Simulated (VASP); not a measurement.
# Sr2Rh (Fm-3m) in VASP: further runs

The runs below take Sr2Rh through single point, with PBEsol.

Everything below comes from runs of VASP 6.6.1. Logs are shortened: lines on timing, memory, paths and dates and some standing lists are left out, and cuts for length are marked.

## (1) The cell of the first run

Symmetry: Fm-3m, No. 225, cubic system. Conventional cell: a = 7.178 Å, b = 7.178 Å, c = 7.178 Å, α = 90.00°, β = 90.00°, γ = 90.00°. Within 4.1 Å of Sr (site symmetry -43m) lie 4 Rh at 3.11 Å and 6 Sr at 3.59 Å. Within 4.1 Å of Rh (site symmetry m-3m) lie 8 Sr at 3.11 Å.

## (2) Single point, PBEsol

Contents of INCAR:

```
PREC     = Accurate       # precision mode
ENCUT    = 520            # plane-wave cutoff, eV
EDIFF    = 1E-7           # SCF threshold, eV
ISMEAR   = -1             # smearing method
SIGMA    = 0.15           # smearing width, eV
LREAL    = F              # projectors in reciprocal space
LASPH    = T              # aspherical terms in the spheres
NELM     = 80             # most SCF steps
ALGO     = Normal         # electronic algorithm
ISIF     = 2              # what is computed and relaxed
LWAVE    = F              # write WAVECAR
LCHARG   = F              # write CHGCAR
GGA      = PS             # functional
NBANDS   = 24             # bands
```

Contents of KPOINTS:

```
regular mesh
0
Gamma
  6 6 6
```

Contents of POSCAR:

```
Sr2Rh
1.0
    0.0000000000      3.5890624500      3.5890624500
    3.5890624500      0.0000000000      3.5890624500
    3.5890624500      3.5890624500      0.0000000000
Sr Rh
2 1
Direct
    0.7500000000      0.7500000000      0.7500000000
    0.2500000000      0.2500000000      0.2500000000
    0.0000000000      0.0000000000      0.0000000000
```

Potentials or basis: VASP PAW PBE potentials, release 64 (Sr_sv, Rh_pv).

Started as:

```
$ cat potpaw_PBE.64/Sr_sv/POTCAR potpaw_PBE.64/Rh_pv/POTCAR > POTCAR
$ mpirun -np 1 vasp_std > vasp.out
```

OUTCAR:

```text
PREC = Accurate
   ENCUT = 520
   EDIFF = 1E-7
   ISMEAR = -1
   LREAL = F
   LASPH = T
   NELM = 80
   ISIF = 2
   GGA = PS

 ion  position               nearest neighbor table
   1  0.750  0.750  0.750-   3 3.11   3 3.11   3 3.11   3 3.11   2 3.59   2 3.59   2 3.59   2 3.59
                             2 3.59   2 3.59
   2  0.250  0.250  0.250-   3 3.11   3 3.11   3 3.11   3 3.11   1 3.59   1 3.59   1 3.59   1 3.59
                             1 3.59   1 3.59
   3  0.000  0.000  0.000-   1 3.11   1 3.11   1 3.11   1 3.11   2 3.11   2 3.11   2 3.11   2 3.11

  LATTYP: Found a face centered cubic cell.
 ALAT       =     7.1781249000

  Lattice vectors:

 A1 = (   0.0000000000,   3.5890624500,   3.5890624500)
 A2 = (   3.5890624500,   0.0000000000,   3.5890624500)
 A3 = (   3.5890624500,   3.5890624500,   0.0000000000)

Analysis of symmetry for initial positions (statically):
=====================================================================
 Subroutine PRICEL returns:
 Original cell was already a primitive cell.

 Routine SETGRP: Setting up the symmetry group for a
 face centered cubic supercell.

 Subroutine GETGRP returns: Found 48 space group operations
 (whereof 48 operations were pure point group operations)
 out of a pool of 48 trial point group operations.

The static configuration has the point symmetry O_h .

Analysis of symmetry for dynamics (positions and initial velocities):
=====================================================================
 Subroutine PRICEL returns:
 Original cell was already a primitive cell.

 Routine SETGRP: Setting up the symmetry group for a
 face centered cubic supercell.

 Subroutine GETGRP returns: Found 48 space group operations
 (whereof 48 operations were pure point group operations)
 out of a pool of 48 trial point group operations.

The dynamic configuration has the point symmetry O_h .

 Subroutine INISYM returns: Found 48 space group operations
 (whereof 48 operations are pure point group operations),
 and found     1 'primitive' translations

----------------------------------------------------------------------------------------

                                     Primitive cell

  volume of cell :      92.4641

  direct lattice vectors                    reciprocal lattice vectors
     0.000000000  3.589062450  3.589062450    -0.139312148  0.139312148  0.139312148
     3.589062450  0.000000000  3.589062450     0.139312148 -0.139312148  0.139312148
     3.589062450  3.589062450  0.000000000     0.139312148  0.139312148 -0.139312148

  length of vectors
     5.075700793  5.075700793  5.075700793     0.241295719  0.241295719  0.241295719

  position of ions in fractional coordinates (direct lattice)
     0.750000000  0.750000000  0.750000000
     0.250000000  0.250000000  0.250000000
     0.000000000  0.000000000  0.000000000

  ion indices of the primitive-cell ions
   primitive index   ion index
                 1           1
                 2           2
                 3           3

----------------------------------------------------------------------------------------

 KPOINTS: regular mesh

Automatic generation of k-mesh.
 Grid dimensions read from file:
 generate k-points for:    6    6    6

 Generating k-lattice:

  Cartesian coordinates                     Fractional coordinates (reciprocal lattice)
    -0.023218691  0.023218691  0.023218691     0.166666667  0.000000000  0.000000000
     0.023218691 -0.023218691  0.023218691     0.000000000  0.166666667  0.000000000
     0.023218691  0.023218691 -0.023218691     0.000000000  0.000000000  0.166666667

  Length of vectors
     0.040215953  0.040215953  0.040215953

  Shift w.r.t. Gamma in fractional coordinates (k-lattice)
     0.000000000  0.000000000  0.000000000

 Subroutine IBZKPT returns following result:
 ===========================================

 Found     16 irreducible k-points:

 Following reciprocal coordinates:
            Coordinates               Weight
  0.000000  0.000000  0.000000      1.000000
  0.166667  0.000000  0.000000      8.000000
  0.333333  0.000000  0.000000      8.000000
  0.500000  0.000000  0.000000      4.000000
  0.166667  0.166667  0.000000      6.000000
  0.333333  0.166667  0.000000     24.000000
[... 8 lines left out ...]
 -0.333333  0.333333  0.166667     24.000000
 -0.333333  0.500000  0.166667     12.000000
   k-points           NKPTS =     16   k-points in BZ     NKDIM =     16   number of bands    NBANDS=     24
   number of dos      NEDOS =    301   number of ions     NIONS =      3
   total plane-waves  NPLWV =  64000
   dimension x,y,z NGX =    40 NGY =   40 NGZ =   40
   dimension x,y,z NGXF=    80 NGYF=   80 NGZF=   80
   ions per type =               2   1
   NGX,Y,Z   is equivalent  to a cutoff of  13.10, 13.10, 13.10 a.u.
   NGXF,Y,Z  is equivalent  to a cutoff of  26.20, 26.20, 26.20 a.u.
 SYSTEM =  unknown system
   PREC   = accura    normal or accurate (medium, high low for compatibility)
   ISTART =      0    job   : 0-new  1-cont  2-samecut
   ICHARG =      2    charge: 1-file 2-atom 10-const
   ISPIN  =      1    spin polarized calculation?
   LNONCOLLINEAR =      F non collinear calculations
   LSORBIT =      F    spin-orbit coupling
   LASPH  =      T    aspherical Exc in radial PAW
   ENCUT  =  520.0 eV  38.22 Ry    6.18 a.u.   9.44  9.44  9.44*2*pi/ulx,y,z
   NELM   =     80;   NELMIN=  2; NELMDL= -5     # of ELM steps
   EDIFF  = 0.1E-06   stopping-criterion for ELM
   LREAL  =      F    real-space projection
   EDIFFG = 0.1E-05   stopping-criterion for IOM
   NSW    =      0    number of steps for IOM
   IBRION =     -1    ionic relax: 0-MD 1-quasi-New 2-CG
   NFREE  =      0    steps in history (QN), initial steepest desc. (CG)
   ISIF   =      2    stress and relaxation
   ISYM   =      2    0-nonsym 1-usesym 2-fastsym
   POTIM  = 0.5000    time-step for ionic-motion
   TEBEG  =    0.0;   TEEND  =   0.0 temperature during run
   PSTRESS=    0.0 pullay stress
   NELECT =      35.0000    total number of electrons
   NUPDOWN=      -1.0000    fix difference up-down
   EMIN   =  10.00;   EMAX   =-10.00  energy-range for DOS
   EFERMI =   0.00;   METHOD = LEGACY
   ISMEAR =    -1;   SIGMA  =   0.15  broadening in eV -4-tet -1-fermi 0-gaus
   EFERMI_NEDOS =   21; number of points for ismear=-14 and -15
   IALGO  =     38    algorithm
   IMIX   =      4    mixing-type and parameters
     AMIX     =   0.40;   BMIX     =  1.00
     AMIX_MAG =   1.60;   BMIX_MAG =  1.00
  volume/ion in A,a.u.               =      30.82       207.99
  Fermi-wavevector in a.u.,A,eV,Ry     =   1.184240  2.237890 19.081151  1.402425
  Thomas-Fermi vector in A             =   2.320459
   LORBIT       =      0    0 simple, 1 ext, 2 COOP (PROOUT), +10 PAW based schemes
   GGA     = PS    functional components
   LHFCALC =     F    Hartree Fock is set to
   AEXX    =    0.0000 exact exchange contribution
   IVDW    =     0    specifies the selected vdW correction
   LEPSILON=     F    determine dielectric tensor
   LRPA    =     F    only Hartree local field effects (RPA)
 non-spin polarized calculation
  energy-cutoff  :      520.00
  volume of cell :       92.46
 maximum number of plane-waves:      2523
 NGX is ok and might be reduce to    40
   NGX = 19   NGY = 19   NGZ = 19

 number of electron      35.0000002 magnetization

 Free energy of the ion-electron system (eV)
  ---------------------------------------------------
  ext. energy  EPLUGINS =         0.00000000
  ---------------------------------------------------
  free energy    TOTEN  =       -12.06034826 eV

  energy without entropy =      -11.90437959  energy(sigma->0) =      -11.98236393

 E-fermi :   3.2424     XC(G=0):  -9.3328

 val. band max:        3.1935789943   @ k =  -0.3333   0.1667   0.0000
 cond. band min:       3.2691425164   @ k =   0.3333   0.1667   0.0000
 fundamental gap:      0.0755635221
 Fermi energy:         3.2423832055

 k-point     1 :       0.0000    0.0000    0.0000
  band No.  band energies     occupation
      1     -41.6776      2.00000
      2     -41.6776      2.00000
      3     -41.6776      2.00000
      4     -31.8810      2.00000
      5     -31.7462      2.00000
      6     -14.1326      2.00000
[... 16 lines left out ...]
     23       8.2741      0.00000
     24      10.2413      0.00000

 k-point     2 :       0.1667    0.0000    0.0000
  band No.  band energies     occupation
      1     -41.6777      2.00000
      2     -41.6776      2.00000
      3     -41.6776      2.00000
      4     -31.8714      2.00000
      5     -31.7551      2.00000
      6     -14.1087      2.00000
[... 16 lines left out ...]
     23       8.9147      0.00000
     24       9.1819      0.00000

 k-point     3 :       0.3333    0.0000    0.0000
  band No.  band energies     occupation
      1     -41.6780      2.00000
      2     -41.6776      2.00000
      3     -41.6776      2.00000
      4     -31.8458      2.00000
      5     -31.7791      2.00000
      6     -14.0464      2.00000
[... 16 lines left out ...]
     23       7.4583      0.00000
     24       8.2434      0.00000

 k-point     4 :       0.5000    0.0000    0.0000
  band No.  band energies     occupation
      1     -41.6781      2.00000
      2     -41.6776      2.00000
      3     -41.6776      2.00000
      4     -31.8130      2.00000
      5     -31.8111      2.00000
      6     -13.9675      2.00000
[... 16 lines left out ...]
     23       6.7978      0.00000
     24       7.3525      0.00000

 k-point     5 :       0.1667    0.1667    0.0000
  band No.  band energies     occupation
      1     -41.6777      2.00000
      2     -41.6776      2.00000
      3     -41.6776      2.00000
      4     -31.8689      2.00000
      5     -31.7573      2.00000
      6     -14.1481      2.00000
[... 235 lines left out ...]
 k-point    14 :       0.5000    0.3333    0.1667
  band No.  band energies     occupation
      1     -41.6780      2.00000
      2     -41.6778      2.00000
      3     -41.6777      2.00000
      4     -31.8337      2.00000
      5     -31.7899      2.00000
      6     -14.2035      2.00000
[... 16 lines left out ...]
     23       7.0602      0.00000
     24       7.4063      0.00000

 k-point    15 :      -0.3333    0.3333    0.1667
  band No.  band energies     occupation
      1     -41.6780      2.00000
      2     -41.6779      2.00000
      3     -41.6777      2.00000
      4     -31.8117      2.00000
      5     -31.8113      2.00000
      6     -14.2153      2.00000
[... 16 lines left out ...]
     23       6.5360      0.00000
     24       7.3288      0.00000

 k-point    16 :      -0.3333    0.5000    0.1667
  band No.  band energies     occupation
      1     -41.6781      2.00000
      2     -41.6778      2.00000
      3     -41.6777      2.00000
      4     -31.8219      2.00000
      5     -31.8007      2.00000
      6     -14.2765      2.00000
[... 16 lines left out ...]
     23       6.6885      0.00000
     24       7.5714      0.00000

------------------------ aborting loop because EDIFF is reached ----------------------------------------

  FORCE on cell =-STRESS in cart. coord.  units (eV):
  Direction    XX          YY          ZZ          XY          YZ          ZX
  --------------------------------------------------------------------------------------
  -------------------------------------------------------------------------------------
  Total        0.2401919      0.2401919      0.2401919      0.0000000      0.0000000     -0.0000000
  in kB        4.1619415      4.1619415      4.1619415      0.0000000      0.0000000     -0.0000000
  external PRESSURE =       4.1619415 kB  Pullay stress =       0.0000000 kB

 VOLUME and BASIS-vectors are now :
 -----------------------------------------------------------------------------
  energy-cutoff  :      520.00
  volume of cell :       92.46
      direct lattice vectors                 reciprocal lattice vectors
     0.000000000  3.589062450  3.589062450    -0.139312148  0.139312148  0.139312148
     3.589062450  0.000000000  3.589062450     0.139312148 -0.139312148  0.139312148
     3.589062450  3.589062450  0.000000000     0.139312148  0.139312148 -0.139312148

 POSITION                                       TOTAL-FORCE (eV/Angst)
 -----------------------------------------------------------------------------------
      5.38359      5.38359      5.38359        -0.000000     -0.000000     -0.000000
      1.79453      1.79453      1.79453         0.000000      0.000000      0.000000
      0.00000      0.00000      0.00000        -0.000000      0.000000      0.000000
 -----------------------------------------------------------------------------------
    total drift:                               -0.000000      0.000000      0.000000

  FREE ENERGIE OF THE ION-ELECTRON SYSTEM (eV)
  ---------------------------------------------------
  free  energy   TOTEN  =       -12.0603482579 eV

  energy  without entropy=      -11.9043795946  energy(sigma->0) =      -11.98236393
```

Wall time 53 s (1 thread of Intel Xeon Platinum 8375C at 2.90GHz (Ice Lake), shared host); peak memory 0.26 GiB.

What came out:

| Property | Result |
| --- | --- |
| Free energy | -12.0603 eV |
| Pressure | 0.4 GPa |
| Band gap on the k mesh | zero (an odd number of electrons rules out a gap without spin polarisation) |

Levels at points of the mesh, in eV from the Fermi level:
| k point | band 15 | band 16 | band 17 | band 18 | band 19 | band 20 |
| --- | --- | --- | --- | --- | --- | --- |
| (0.00, 0.00, 0.00) | -1.09 | -1.09 | -1.09 | 0.63 | 0.63 | 0.63 |
| (0.50, 0.00, 0.00) | -1.27 | -1.23 | -1.23 | -0.79 | 1.90 | 1.90 |
| (0.50, 0.50, 0.00) | -1.24 | -1.04 | -1.00 | -0.88 | 1.69 | 2.12 |

Caveat: the PAW data sets were made with another functional, which shifts forces and pressure a little.

(Part 1 of 2 ends here.)
